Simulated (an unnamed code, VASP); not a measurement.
# InCo3SnS2 in two plane-wave programs, part 2 of 2

One calculation is typed for both programs; each brings its own data sets. How far apart do they land? The cell is taken from a series of runs on this material, whose earlier steps may have relaxed, scaled, displaced or heated it; both programs get it as it stands.

VASP 6.6.1 and the unnamed code.

So far: Set-up; VASP: relaxation of cell and atoms, PBE.

## Step 3: unnamed code: relaxation of cell and atoms, PBE

Level of this step: the unnamed code beside VASP: Kohn-Sham DFT, plane waves, PBE (unnamed code).

The unnamed code runs on its default PAW (the set named soft_2) files.

The same cell, functional, mesh and smearing now go to the unnamed code, which takes its cutoff from its data sets.

Contents of input.yaml:

```yaml
crystal:
  lattice:
    - [2.6552620592, 1.5330162646, 4.5540399644]
    - [-2.6552620592, 1.5330162646, 4.5540399644]
    - [0.0, -3.0660325293, 4.5540399644]
  atoms:
    - { symbol: In, position: [0.5, 0.5, 0.5] }
    - { symbol: Co, position: [0.0, 0.5, 0.5] }
    - { symbol: Co, position: [0.5, 0.5, 0.0] }
    - { symbol: Co, position: [0.5, 0.0, 0.5] }
    - { symbol: Sn, position: [0.0, 0.0, 0.0] }
    - { symbol: S, position: [0.221443, 0.221443, 0.221443] }
    - { symbol: S, position: [0.778557, 0.778557, 0.778557] }
kpoints:
  mp_grid: { grid: [9, 9, 9] }
hamiltonian:
  xc: pbe
scf:
  occupations: { method: gaussian, width: 0.01 }
output:
  forces: true
  stress: true
  eigenvalues: true
relax:
  adjacent_minimum: "off"
  f_tol: 0.005
  max_steps: 60
  cell: { stress_tol: 0.03 }
```

Started as:

```
$ dft run input.yaml --threads 8 --pin off --max-ram 16384MiB --backend cpu --events-out ev --progress --plain --runs-dir out
```

Numbers of over 12 decimals in the logs are rounded to 6 here.

Log:

```text
Engine: dft, aarch64-unknown-linux-gnu
Pseudopotentials: kind: paw
Pseudopotential: In, paw, valence charge 13, recommended cutoff 420 eV (normal), In.paw
Pseudopotential: Co, paw, valence charge 17, recommended cutoff 420 eV (normal), Co.paw
Pseudopotential: Sn, paw, valence charge 14, recommended cutoff 420 eV (normal), Sn.paw
Pseudopotential: S, paw, valence charge 6, recommended cutoff 420 eV (normal), S.paw
Functional definition: PBE
  parameter kappa = 0.804
  parameter beta = 0.066725
  exchange = pbe_x(kappa = kappa, mu = beta*pi^2/3)
  correlation = pbe_c(beta = beta)
Crystal: 7 atoms, lattice volume = 111.225 Å³
Basis set: ecut = 420 eV, 2169 PW (Γ), exchange–correlation on 80×80×80 points (8 copies of the dense FFT grid, shifted against one another)
Bands: 54, of which v1, the nominal top of the filled ones, is band 45 counted from 1 (44 counted from 0)
Symmetry: 12 space group operations
Space group: R-3m (ITA 166), of the structure as read, at distance tolerance 4.8e-5 Å
k-points: 85 of 729
Non-local potential: In, projectors of the file, l = 0: 2, l = 1: 2, l = 2: 2, l = 3: 2
Non-local potential: Co, projectors of the file, l = 0: 3, l = 1: 2, l = 2: 3, l = 3: 1
Non-local potential: Sn, projectors of the file, l = 0: 2, l = 1: 2, l = 2: 2, l = 3: 2
Non-local potential: S, projectors of the file, l = 0: 2, l = 1: 2, l = 2: 2
PAW form: soft (Blöchl's): semilocal exchange-correlation on the pseudo side does not see the compensation charge
PAW one-centre angular grid: In, 590 points (default); XC on 64 Gauss nodes
PAW one-centre angular grid: Co, 590 points (default); XC on 64 Gauss nodes
PAW one-centre angular grid: Sn, 590 points (default); XC on 64 Gauss nodes
PAW one-centre angular grid: S, 110 points (default); XC on 64 Gauss nodes
Initial density: superposition of atomic densities (neutral atoms: chi_scale 0, normalization atom), corrected by the library's trained network
Initial wavefunctions: pseudopotential atomic-orbital guess
Functional: x = pbe(κ = 0.804, μ = 0.219515), c = pbe(β = 0.066725)
SCF iter   1: F=—  HF=-28807.186790 eV  |F-HF|=—  |Δ(HF+E_count)|=         —  Δρ=8.59e-3  dr2=3.73e-2  ethr=1.77e-3  ⟨swp⟩=6.4  Hψ=17508  notcnv=0
preconditioner: auto → Resta (q_TF=auto, 2.634 Å⁻¹)  ε∞=7.8  [insulator: Δε(μ)=0.267 eV  Ē_g=10.998 eV  σ=0.010 eV  W_gap=1.00  n_scr=26 (ndim 8)  ℏωp=28.6 eV  f_vac=0.000  D(μ)=0.00/eV (n_scr^D=0)  ε∞_Penn≈7.8]
SCF iter   2: F=—  HF=-28807.180257 eV  |F-HF|=—  |Δ(HF+E_count)|=   6.53e-3  Δρ=3.38e-3  dr2=6.24e-3  ethr=4.14e-5  ⟨swp⟩=2.0  Hψ=7349  notcnv=0  defer=245
SCF iter   3: F=—  HF=-28807.179919 eV  |F-HF|=—  |Δ(HF+E_count)|=   3.37e-4  Δρ=5.40e-4  dr2=2.40e-4  ethr=6.93e-6  ⟨swp⟩=2.0  Hψ=5404  notcnv=0  defer=246
SCF iter   4: F=—  HF=-28807.179919 eV  |F-HF|=—  |Δ(HF+E_count)|=   3.64e-7  Δρ=1.41e-4  dr2=2.73e-5  ethr=2.67e-7  ⟨swp⟩=2.1  Hψ=5994  notcnv=0  defer=246
SCF iter   5: F=—  HF=-28807.179935 eV  |F-HF|=—  |Δ(HF+E_count)|=   1.61e-5  Δρ=9.03e-5  dr2=5.78e-6  ethr=3.04e-8  ⟨swp⟩=2.4  Hψ=7107  notcnv=0  defer=246
SCF iter   6: F=—  HF=-28807.179934 eV  |F-HF|=—  |Δ(HF+E_count)|=   7.93e-7  Δρ=2.85e-5  dr2=4.21e-7  ethr=6.42e-9  ⟨swp⟩=2.2  Hψ=6488  notcnv=0  defer=246
SCF iter   7: F=-28807.179935 eV  HF=-28807.179935 eV  |F-HF|=5.88e-9  |Δ(HF+E_count)|=   1.18e-7  Δρ=6.03e-6  dr2=4.37e-8  ethr=1.11e-10  ⟨swp⟩=8.7  Hψ=20961  notcnv=0
SCF 1 converged in 7 iterations: F = -28807.179935 eV  dr2 = 4.37e-8
  greatest PAW one-centre occupation: 1.000 electrons in one spin orbital (limit 2), on the Co atom at site 1 (counted from 0), in its partial waves of l = 1
relax step   1: F+E_penalty+E_count = -28807.17993454 eV  Δ(F+E_penalty+E_count) = +0.000e0 eV  max|allowed force component| = 8.465e-2 eV/Å  Δτ_max = 0.0000 Å  P = -0.568 GPa  Ω = 111.225 Å³  (7 SCF iters, dr2 threshold 1.00e-7 eV, accepted)
[...]
relax step   4: F+E_penalty+E_count = -28807.18110357 eV  Δ(F+E_penalty+E_count) = -1.861e-5 eV  max|allowed force component| = 1.133e-4 eV/Å  Δτ_max = 0.0009 Å  P = -0.000 GPa  Ω = 110.771 Å³  energy of the carried Pulay correction = +2.279e-4 eV  (6 SCF iters, dr2 threshold 1.31e-8 eV, accepted)
[...]
relax step   5: F+E_penalty+E_count = -28807.18087810 eV  Δ(F+E_penalty+E_count) = +2.255e-4 eV  max|allowed force component| = 9.814e-5 eV/Å  Δτ_max = 0.0000 Å  P = -0.001 GPa  Ω = 110.771 Å³  stress off target by 1.39e-3 GPa  SCF on the basis re-selected at this cell (its energy is not comparable with the rows above)  (9 SCF iters)
basis re-selected at this cell: Δ(F+E_penalty+E_count) = +2.255e-4 eV, ΔP = -0.001 GPa vs the last step (what re-selecting the basis moved, of the pressure what is left beyond the Pulay correction that the steps carried, after the strain that the cell walked since its last selection, with what the two solves' SCF thresholds leave and, on support functions, any second-order correction that the steps lacked; it is no m [...]
SCF converged after 9 iterations
Free energy (F): -28807.180878 eV
Harris-Foulkes:  -28807.180878 eV  (|F-HF|=3.64e-12)
Internal energy: -28807.180878 eV  (E = F + TS)
E sigma→0 (E₀):  -28807.180878 eV
Fermi energy:    13.311753 eV
--- Per-component energies (eV) ---
  E_band       = -955.827900
  E_kinetic    = 2013.778331
  E_local      = -14055.478126  (includes V_loc(G=0)·N_el)
  E_nonlocal   = 1764.643199
  E_hartree    = 6229.471873
  E_xc         = -1270.910477
  E_vxc        = -988.740201  (∫ρ·V_xc dr)
  E_paw        = -14045.728617  (= ΣΔE_a)
  E_vpaw       = -2148.975113  (= ΣTr[D̂ρ^β])
  E_aug_tail   = 0.000263  (compensation charges beyond the density's cutoff)
  E_ewald      = -9442.957324
  E_smearing   = -0.000000  (= −TS)
  E_closure    = -0.000000  (closes the sum)
  Σ components = -28807.180878   (vs F -28807.180878, Δ=0.00e0)
--- Forces (eV/Å), atoms counted from 1 ---
  atom   1  In     0.00000000     0.00000000     0.00000000
  atom   2  Co    -0.00000000     0.00000000    -0.00000000
  atom   3  Co     0.00000000     0.00000000    -0.00000000
  atom   4  Co     0.00000000     0.00000000    -0.00000000
  atom   5  Sn     0.00000000     0.00000000     0.00000000
  atom   6  S      0.00000000    -0.00000000     0.00009814
  atom   7  S      0.00000000     0.00000000    -0.00009814
  max |Σ_I F_I| component: 5.95e-29 eV/Å
--- Stress (GPa, compression-positive) ---
       -0.001386       0.000000       0.000000
        0.000000      -0.001386       0.000000
        0.000000      -0.000000      -0.001294
  P = ⅓ Tr σ = -0.0014 GPa (-0.014 kbar)
--- Band table (eV; the first three rows and the last of 85) ---
  k-point 0: bands = [... 41 lower, 12.2135, 12.5868, 12.7103, 12.7103, 13.4484, 13.7078, 13.7078, 13.9026, ... 5 higher]
  k-point 1: bands = [... 41 lower, 12.3290, 12.5828, 12.7421, 12.7508, 13.4855, 13.7412, 13.7782, 14.2310, ... 5 higher]
  k-point 2: bands = [... 41 lower, 12.4962, 12.5619, 12.7690, 12.8671, 13.6226, 13.7459, 14.0323, 14.8419, ... 5 higher]
  k-point 84: bands = [... 41 lower, 12.5427, 12.5634, 12.9349, 13.0234, 13.6226, 14.0593, 14.0793, 15.3992, ... 5 higher]
--- Relaxed structure (4 steps of the walk, 4 accepted, 1 SCFs on fresh bases) ---
  F+E_penalty+E_count = -28807.18087810 eV   max|allowed force component| = 9.814e-5 eV/Å   (the final SCF, on the basis selected at the relaxed cell)
  cell:  # Å, volume = 110.7711 Å³
    - [2.651642, 1.530927, 4.547847]
    - [-2.651642, 1.530927, 4.547847]
    - [0, -3.061853, 4.547847]
  atoms:
    - { symbol: In, position: [0.5, 0.5, 0.5] }
    - { symbol: Co, position: [-5.551115123125783e-17, 0.500000, 0.5] }
    - { symbol: Co, position: [0.500000, 0.500000, -5.551115123125783e-17] }
    - { symbol: Co, position: [0.500000, -5.551115123125783e-17, 0.5] }
    - { symbol: Sn, position: [0, 0, 0] }
    - { symbol: S, position: [0.221558, 0.221558, 0.221558] }
    - { symbol: S, position: [0.778442, 0.778442, 0.778442] }
```

Run time: 21 s. Hardware: 8 threads of Arm Neoverse V2, shared host; peak memory 0.9 GiB.

The column dr2 measures how far the density is from self-consistency, as an energy; F and HF (Harris–Foulkes) agree once it is small.

## Step 4: Differences

Known differences besides the potentials themselves: the data sets hold 90 valence electrons in the unnamed code (on its default PAW (the set named soft_2) files) and 66 in VASP; the cutoff is 420 eV in the unnamed code and 600 eV in VASP; the unnamed code adds a Pulay correction to the stress that steers its cell, VASP none. Total energies have different zeros and are not compared.

Both answers:

```csv
quantity,unnamed code,VASP,difference
volume (Å³),110.77,110.72,+0.04 %
"edge a after relaxation, in the typed setting (Å)",5.482,5.481,+0.02 %
```

## Step 5: Summary of results

| Quantity | Value |
| --- | --- |
| difference in volume (relaxation of cell and atoms, PBE) | 0.044 % |

**Reading.** The difference in volume is 0.044 % (relaxation of cell and atoms, PBE), within the 1.2 % picked in this series as the mark of a large difference, as far as the stopping tolerances let one tell. The data sets hold unlike numbers of valence electrons (90 in the unnamed code and 66 in VASP), so part of the differences may come from the potentials. Such differences can come from data sets, numerical settings and the points named under the comparisons, not from the functional's error against experiment.

[Lines on the potential files, build, host, timing and source positions are cut from VASP's logs without a mark.]

[Logs are printed without paths, hosts, clocks, repeated set-up lines and the standing remarks that a program may print on its own settings, such as how far it seeks lower states.]

[Hosts, paths, dates, database ids (printed as entryN), source tags and the programs' standing remarks are cut or masked in the printed files.]

[VASP runs that did not converge can be left out without a line of their own.]
